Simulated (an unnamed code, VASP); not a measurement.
# MgSiP2: VASP beside the unnamed code

Aim: how closely do two programs agree when they are given the same cell, functional and k mesh? The cell is taken from a series of runs on this material, whose earlier steps may have relaxed, scaled, displaced or heated it; both programs get it as it stands.

Program: the unnamed code. Level of theory: plane waves, with VASP 6.6.1 beside it; HSE06. Results are calculated unless marked as measured.

## (1) The starting structure

Symmetry: I-42d, No. 122, tetragonal system. The conventional cell has a = 5.721 Å, b = 5.721 Å, c = 10.095 Å, α = 90.00°, β = 90.00°, γ = 90.00°. Nearest to Mg lie 4 P at 2.54 Å. Nearest to Si lie 4 P at 2.25 Å. P has 2 Si at 2.25 Å and 2 Mg at 2.54 Å nearest. Farther neighbours are not listed.

## (2) the unnamed code: single point, HSE06

The unnamed code runs on its default PAW (the set named soft_2) files.

With cell and atoms fixed, the geometry can't cause a difference; cores, projectors, grids and the points listed under the comparison can.

input.yaml reads:

```yaml
crystal:
  lattice:
    - [-2.8605, 2.8605, 5.0475]
    - [2.8605, -2.8605, 5.0475]
    - [2.8605, 2.8605, -5.0475]
  atoms:
    - { symbol: Mg, position: [0.5, 0.5, 0.0] }
    - { symbol: Mg, position: [0.25, 0.75, 0.5] }
    - { symbol: Si, position: [0.0, 0.0, 0.0] }
    - { symbol: Si, position: [0.75, 0.25, 0.5] }
    - { symbol: P, position: [0.375, 0.3325438256, 0.4575438256] }
    - { symbol: P, position: [0.6674561744, 0.125, 1.0424561744] }
    - { symbol: P, position: [0.875, 0.9174561744, 0.5424561744] }
    - { symbol: P, position: [0.0825438256, 0.625, -0.0424561744] }
kpoints:
  mp_grid: { grid: [4, 4, 4] }
  band_path:
    path:
      - [0.0, 0.0, 0.0]
      - [0.0, 0.0, 0.5]
      - [0.25, 0.25, 0.25]
      - [0.0, 0.5, 0.0]
      - [0.5, 0.5, -0.5]
      - [0.33029181, 0.66970819, -0.33029181]
      - [-0.33029181, 0.33029181, 0.33029181]
      - [-0.16058362, 0.16058362, 0.5]
      - [0.5, 0.5, -0.16058362]
    npoints: 1
hamiltonian:
  xc: hse06
scf:
  occupations: { method: gaussian, width: 0.02 }
  n_extra_bands: 8
output:
  eigenvalues: true
  populations: true
```

Started as:

```console
$ dft run input.yaml --threads 4 --pin off --max-ram 16384MiB --backend cpu --events-out ev --progress --plain --runs-dir out
```

Numbers of over 12 decimals in the logs are rounded to 6 here.

The log of the run:

```text
scf.n_extra_bands = 8 over 24 filled bands (N_el = 48.0): the run solves 32 bands
Engine: dft, aarch64-unknown-linux-gnu
Pseudopotentials: kind: paw
Pseudopotential: Mg, paw, valence charge 10, recommended cutoff 420 eV (normal), Mg.paw
Pseudopotential: Si, paw, valence charge 4, recommended cutoff 420 eV (normal), Si.paw
Pseudopotential: P, paw, valence charge 5, recommended cutoff 420 eV (normal), P.paw
Functional definition: HSE06
  parameter a = 0.25
  parameter omega = 0.11/bohr
  exchange = pbe_x - a*pbe_x_sr(omega) + a*exact_x_sr(omega)
  correlation = pbe_c
Crystal: 8 atoms, lattice volume = 165.204 Å³
Basis set: ecut = 420 eV, 3249 PW (Γ)
Bands: 32, of which v1, the nominal top of the filled ones, is band 24 counted from 1 (23 counted from 0)
Symmetry: 8 space group operations
Space group: I-42d (ITA 122), of the structure as read, at distance tolerance 5.5e-5 Å
k-points: 13 of 64 (time reversal used)
Non-local potential: Mg, projectors of the file, l = 0: 3, l = 1: 2, l = 2: 1
Non-local potential: Si, projectors of the file, l = 0: 2, l = 1: 2, l = 2: 2
Non-local potential: P, projectors of the file, l = 0: 2, l = 1: 2, l = 2: 2
PAW form: soft (Blöchl's): semilocal exchange-correlation on the pseudo side does not see the compensation charge
PAW frozen core: Mg, regenerated for the run's functional, and the local potential with it (the file was generated under x = pbe(κ = 0.804, μ = 0.219515), c = pbe(β = 0.066725))
PAW frozen core: Si, regenerated for the run's functional, and the local potential with it (the file was generated under x = pbe(κ = 0.804, μ = 0.219515), c = pbe(β = 0.066725))
PAW frozen core: P, regenerated for the run's functional, and the local potential with it (the file was generated under x = pbe(κ = 0.804, μ = 0.219515), c = pbe(β = 0.066725))
PAW one-centre angular grid: Mg, 110 points (default); XC on 96 Gauss nodes
PAW one-centre angular grid: Si, 110 points (default); XC on 64 Gauss nodes
PAW one-centre angular grid: P, 110 points (default); XC on 64 Gauss nodes
Initial density: superposition of atomic densities (neutral atoms: chi_scale 0, normalization atom), corrected by the library's trained network
Initial wavefunctions: pseudopotential atomic-orbital guess
Functional: x = pbe(κ = 0.804, μ = 0.219515), c = pbe(β = 0.066725), warm-up for x = pbe(κ = 0.804, μ = 0.219515) + 0.25 (exact − pbe) at short range (hse, ω = 0.207870 Å⁻¹), c = pbe(β = 0.066725); HSE06 as pw.x's `hse` composes it (authors' and Libxc's form: `xc: wpbeh`)
SCF iter   1: F=—  HF=-8145.443529 eV  |F-HF|=—  |Δ(HF+E_count)|=         —  Δρ=1.44e-3  dr2=4.03e-3  ethr=1.77e-3  ⟨swp⟩=12.2  Hψ=2146  notcnv=0
preconditioner: auto → none  [insulator: Δε(μ)=1.264 eV  Ē_g=8.516 eV  σ=0.020 eV  W_gap=1.00  n_scr=34 (ndim 8)  ℏωp=16.3 eV  f_vac=0.000  D(μ)=0.00/eV (n_scr^D=0)]
iter 2 solved again at ethr=6.21e-7 eV; its pass at ethr=8.39e-6 eV (dr2=2.98e-4 eV) is discarded
SCF iter   2: F=—  HF=-8145.443213 eV  |F-HF|=—  |Δ(HF+E_count)|=   3.16e-4  Δρ=5.23e-4  dr2=2.99e-4  ethr=6.21e-7  ⟨swp⟩=2.4  Hψ=2055  notcnv=0  defer=4
SCF iter   3: F=-8145.443286 eV  HF=-8145.443269 eV  |F-HF|=1.72e-5  |Δ(HF+E_count)|=   5.66e-5  Δρ=1.94e-4  dr2=4.07e-5  ethr=6.21e-7  ⟨swp⟩=3.2  Hψ=880  notcnv=0  defer=2
SCF 1 stopped early in 3 iterations: F = -8145.443286 eV  dr2 = 4.07e-5
  greatest PAW one-centre occupation: 1.000 electrons in one spin orbital (limit 2), on the Mg atom at site 1 (counted from 0), in its partial waves of l = 0
Initial density: handed on by an earlier stage of this run
Initial wavefunctions: those handed on with the density
Functional: x = pbe(κ = 0.804, μ = 0.219515) + 0.25 (exact − pbe) at short range (hse, ω = 0.207870 Å⁻¹), c = pbe(β = 0.066725); HSE06 as pw.x's `hse` composes it (authors' and Libxc's form: `xc: wpbeh`)
Exchange kernel: α = 0.2500, screened, ω = 0.2079 Å⁻¹, Wigner–Seitz truncation, v(0) = 1046.6700 eV·Å³, q-mesh 4×4×4, nearest image of the exchange supercell L = 22.88 Å, pair-density grid 24×24×24, without the augmentation charges, whose exchange is taken in its separable form by FFT convolution over the k-point mesh (sized by the pseudopotential files, 36×36×36 at the most), smooth part of the exact exchange by density-matrix convolution
Frozen-core exchange: fock
SCF iter   1: F=—  HF=-8149.244369 eV  |F-HF|=—  |Δ(HF+E_count)|=         —  Δρ=3.50e-3  dr2=1.89e-2  ethr=8.48e-7  ⟨swp⟩=9.2  Hψ=2229  notcnv=0
preconditioner: auto → none  [insulator: Δε(μ)=1.895 eV  Ē_g=9.854 eV  σ=0.020 eV  W_gap=1.00  n_scr=34 (ndim 8)  ℏωp=16.3 eV  f_vac=0.000  D(μ)=0.00/eV (n_scr^D=0)]
SCF iter   2: F=—  HF=-8149.236106 eV  |F-HF|=—  |Δ(HF+E_count)|=   8.26e-3  Δρ=1.38e-3  dr2=3.70e-3  ethr=8.48e-7  ⟨swp⟩=4.2  Hψ=1499  notcnv=0
SCF iter   3: F=—  HF=-8149.247793 eV  |F-HF|=—  |Δ(HF+E_count)|=   1.17e-2  Δρ=9.65e-4  dr2=1.16e-3  ethr=8.48e-7  ⟨swp⟩=4.0  Hψ=1465  notcnv=0
SCF iter   4: F=—  HF=-8149.247407 eV  |F-HF|=—  |Δ(HF+E_count)|=   3.85e-4  Δρ=2.62e-4  dr2=1.21e-4  ethr=8.48e-7  ⟨swp⟩=3.0  Hψ=930  notcnv=0
SCF iter   5: F=—  HF=-8149.247682 eV  |F-HF|=—  |Δ(HF+E_count)|=   2.75e-4  Δρ=1.07e-4  dr2=2.71e-5  ethr=1.69e-7  ⟨swp⟩=4.1  Hψ=970  notcnv=0
SCF iter   6: F=-8149.247674 eV  HF=-8149.247675 eV  |F-HF|=1.29e-6  |Δ(HF+E_count)|=   7.18e-6  Δρ=1.92e-5  dr2=4.25e-6  ethr=5.06e-8  ⟨swp⟩=3.0  Hψ=890  notcnv=0
SCF 2 stopped early in 6 iterations: F = -8149.247674 eV  dr2 = 4.25e-6
hybrid outer 1: dexx = +1.426e-2 eV, tail = 3.79e-5 eV
Exchange kernel: α = 0.2500, screened, ω = 0.2079 Å⁻¹, Wigner–Seitz truncation, v(0) = 1046.6700 eV·Å³, q-mesh 4×4×4, nearest image of the exchange supercell L = 22.88 Å, pair-density grid 24×24×24, without the augmentation charges, whose exchange is taken in its separable form by FFT convolution over the k-point mesh (sized by the pseudopotential files, 36×36×36 at the most), smooth part of the exact exchange by density-matrix convolution
Frozen-core exchange: fock
SCF iter   1: F=—  HF=-8149.247562 eV  |F-HF|=—  |Δ(HF+E_count)|=         —  Δρ=2.36e-5  dr2=1.05e-6  ethr=3.94e-7  ⟨swp⟩=5.7  Hψ=1043  notcnv=0
preconditioner: auto → none  [insulator: Δε(μ)=1.935 eV  Ē_g=9.869 eV  σ=0.020 eV  W_gap=1.00  n_scr=34 (ndim 8)  ℏωp=16.3 eV  f_vac=0.000  D(μ)=0.00/eV (n_scr^D=0)]
iter 2 solved again at ethr=7.34e-11 eV; its pass at ethr=1.58e-9 eV (dr2=3.52e-8 eV) is discarded
SCF iter   2: F=-8149.247562 eV  HF=-8149.247562 eV  |F-HF|=3.47e-9  |Δ(HF+E_count)|=   4.92e-8  Δρ=6.40e-6  dr2=8.62e-8  ethr=7.34e-11  ⟨swp⟩=2.3  Hψ=1926  notcnv=0  defer=2
SCF 3 converged in 2 iterations: F = -8149.247562 eV  dr2 = 8.62e-8
hybrid outer 2: dexx = +3.683e-7 eV, tail = 1.95e-7 eV, Δε = 1.93e-3 eV (about 2.26e-4 eV left of the loop's levels)
NSCF: frozen V_eff on 9 k-points
hybrid SCF converged: 2 outer / 8 inner (+3 warm-up), last move |dexx| = 3.68e-7 eV, tail = 1.95e-7 eV
Stability not checked: this state was not tested for a lower state beside it, because the functional holds exact exchange (a hybrid, or Hartree-Fock), whose exchange loop this test does not read (fock_operator; see scf.lower_state_search)
Free energy (F): -8149.247563 eV
Frozen-core exchange: fock
Harris-Foulkes:  -8149.247563 eV  (|F-HF|=3.47e-9)
Internal energy: -8149.247563 eV  (E = F + TS)
E sigma→0 (E₀):  -8149.247563 eV
Fermi energy:    5.943085 eV
--- Per-component energies (eV) ---
  E_band       = -786.192979
  E_kinetic    = 517.510987
  E_local      = -3919.970139  (includes V_loc(G=0)·N_el)
  E_nonlocal   = 373.466118
  E_hartree    = 1421.965248
  E_xc         = -339.852783
  E_vxc        = -336.642441  (∫ρ·V_xc dr)
  E_exx        = -146.742736  (= α·E_x^exact, valence–valence)
  E_paw        = -3819.894188  (= ΣΔE_a)
  E_vpaw       = 28.993990  (= ΣTr[D̂ρ^β])
  E_aug_tail   = 0.000019  (compensation charges beyond the density's cutoff)
  E_ewald      = -2235.239486
  E_core_change = -0.490603  (= ΣΔE_core)
  E_smearing   = -0.000000  (= −TS)
  E_closure    = -0.000000  (closes the sum)
  Σ components = -8149.247563   (vs F -8149.247563, Δ=9.09e-13)
--- Band table (eV; the first three rows and the last of 13) ---
  k-point 0: bands = [... 20 lower, 3.0441, 4.6317, 4.6317, 4.9754, 6.9107, 8.1145, 8.8718, 9.7533, ... 4 higher]
  k-point 1: bands = [... 20 lower, 3.3450, 3.8798, 4.0627, 4.4324, 7.7787, 9.0051, 9.6824, 9.7827, ... 4 higher]
  k-point 2: bands = [... 20 lower, 3.9764, 3.9764, 4.5303, 4.5303, 8.1230, 8.1230, 9.2054, 9.2054, ... 4 higher]
  k-point 12: bands = [... 20 lower, 2.9236, 2.9236, 4.2901, 4.2901, 7.6162, 7.6162, 7.7209, 7.7209, ... 4 higher]
--- Löwdin populations: 8 sites ---
  site symbol       q [e]
     0     Mg      8.6176
     1     Mg      8.6176
     2     Si      3.5842
     3     Si      3.5842
     4      P      5.7611
     5      P      5.7611
     6      P      5.7611
     7      P      5.7611
  spilling = 0.011500 (of n_electrons = 48.000000)
```

It took 1.7 min on 4 threads of Arm Neoverse V1, shared host; peak memory 2.7 GiB.

The column dr2 measures how far the density is from self-consistency, as an energy; F and HF (Harris–Foulkes) agree once it is small.

## (3) VASP: single point, HSE06

The same cell, functional, mesh and smearing now go to VASP, with its own data sets.

Lines of VASP's logs that name or quote its potential files are left out.

The run reads the wave functions of an earlier VASP run, which isn't shown here.

INCAR reads:

```
SYSTEM = MgSiP2
PREC = Accurate
ENCUT = 400
EDIFF = 1E-06
NELM = 100
ISMEAR = 0
SIGMA = 0.02
LREAL = .FALSE.
ALGO = Normal
LHFCALC = .TRUE.
AEXX = 0.25
GGA = PE
HFSCREEN = 0.208
LASPH = .TRUE.
NBANDS = 24
PRECFOCK = Fast
LORBIT = 11
LWAVE = .FALSE.
LCHARG = .FALSE.
KPAR = 8
ISIF = 2
```

POSCAR reads:

```
MgSiP2
1.0
   -2.8605000000      2.8605000000      5.0475000000
    2.8605000000     -2.8605000000      5.0475000000
    2.8605000000      2.8605000000     -5.0475000000
Mg Si P
2 2 4
Direct
    0.5000000000      0.5000000000      0.0000000000
    0.2500000000      0.7500000000      0.5000000000
    0.0000000000      0.0000000000      0.0000000000
    0.7500000000      0.2500000000      0.5000000000
    0.3750000000      0.3325438256      0.4575438256
    0.6674561744      0.1250000000      0.0424561744
    0.8750000000      0.9174561744      0.5424561744
    0.0825438256      0.6250000000      0.9575438256
```

KPOINTS reads:

```
Automatic mesh
0
Gamma
4 4 4
0 0 0
```

Potentials, in the order of the species: Mg, Si and P (PBE family, release 64).

Started as:

```console
$ mpirun -np 8 vasp_std
```

The log of the run:

```text
[banner, memory and clock lines left out]
running    8 mpi-ranks, on    1 nodes
 distrk:  each k-point on    1 cores,    8 groups
 distr:  one band on    1 cores,    1 groups

 POSCAR found type information on POSCAR MgSiP
 POSCAR found :  3 types and       8 ions
|                                                                             |
|           W    W    AA    RRRRR   N    N  II  N    N   GGGG   !!!           |
|           W    W   A  A   R    R  NN   N  II  NN   N  G    G  !!!           |
|           W    W  A    A  R    R  N N  N  II  N N  N  G       !!!           |
|           W WW W  AAAAAA  RRRRR   N  N N  II  N  N N  G  GGG   !            |
|           WW  WW  A    A  R   R   N   NN  II  N   NN  G    G                |
|           W    W  A    A  R    R  N    N  II  N    N   GGGG   !!!           |
|                                                                             |
|     For optimal performance we recommend to set                             |
|       NCORE = 2 up to number-of-cores-per-socket                            |
|     NCORE specifies how many cores store one orbital (NPAR=cpu/NCORE).      |
|     This setting can greatly improve the performance of VASP for DFT.       |
|     The default, NCORE=1 might be grossly inefficient on modern             |
|     multi-core architectures or massively parallel machines. Do your        |
|     Unfortunately you need to use the default for GW and RPA                |
|     calculations (for HF NCORE is supported but not extensively tested      |
|     yet).                                                                   |
|                                                                             |

 LDA part: xc-table for (Slater+PW92), standard interpolation
 found WAVECAR, reading the header
 POSCAR, INCAR and KPOINTS ok, starting setup
 FFT: planning ... GRIDC
 FFT: planning ... GRID_SOFT
 FFT: planning ... GRID
 reading WAVECAR
 the WAVECAR file was read successfully
 initial charge from wavefunction
 entering main loop
       N       E                     dE             d eps       ncg     rms          rms(c)
DAV:   1    -0.453269780604E+02   -0.45327E+02   -0.95916E-01   624   0.535E+00    0.437E+00
DAV:   2    -0.453370837870E+02   -0.10106E-01   -0.47503E-02   736   0.113E+00    0.287E+00
DAV:   3    -0.453355353186E+02    0.15485E-02   -0.33623E-03   744   0.296E-01    0.170E+00
DAV:   4    -0.453350701085E+02    0.46521E-03   -0.70083E-04   744   0.128E-01    0.987E-01
DAV:   5    -0.453348892626E+02    0.18085E-03   -0.71209E-05   736   0.458E-02    0.567E-01
DAV:   6    -0.453348186683E+02    0.70594E-04   -0.21850E-05   744   0.269E-02    0.323E-01
DAV:   7    -0.453347952547E+02    0.23414E-04   -0.11845E-05   736   0.181E-02    0.181E-01
DAV:   8    -0.453347880662E+02    0.71885E-05   -0.31129E-06   608   0.954E-03    0.103E-01
DAV:   9    -0.453347856370E+02    0.24292E-05   -0.11926E-06   448   0.626E-03    0.576E-02
DAV:  10    -0.453347848773E+02    0.75975E-06   -0.51141E-07   424   0.420E-03
   1 F= -.45334785E+02 E0= -.45334785E+02  d E =-.317744E-12
```

(Part 1 of 2 ends here.)

[Lines on the potential files, build, host, timing and source positions are cut from VASP's logs without a mark.]

[Logs are printed without paths, hosts, clocks, repeated set-up lines and the standing remarks that a program may print on its own settings, such as how far it seeks lower states.]

[Hosts, paths, dates, database ids (printed as entryN), source tags and the programs' standing remarks are cut or masked in the printed files.]

[VASP runs that did not converge can be left out without a line of their own.]
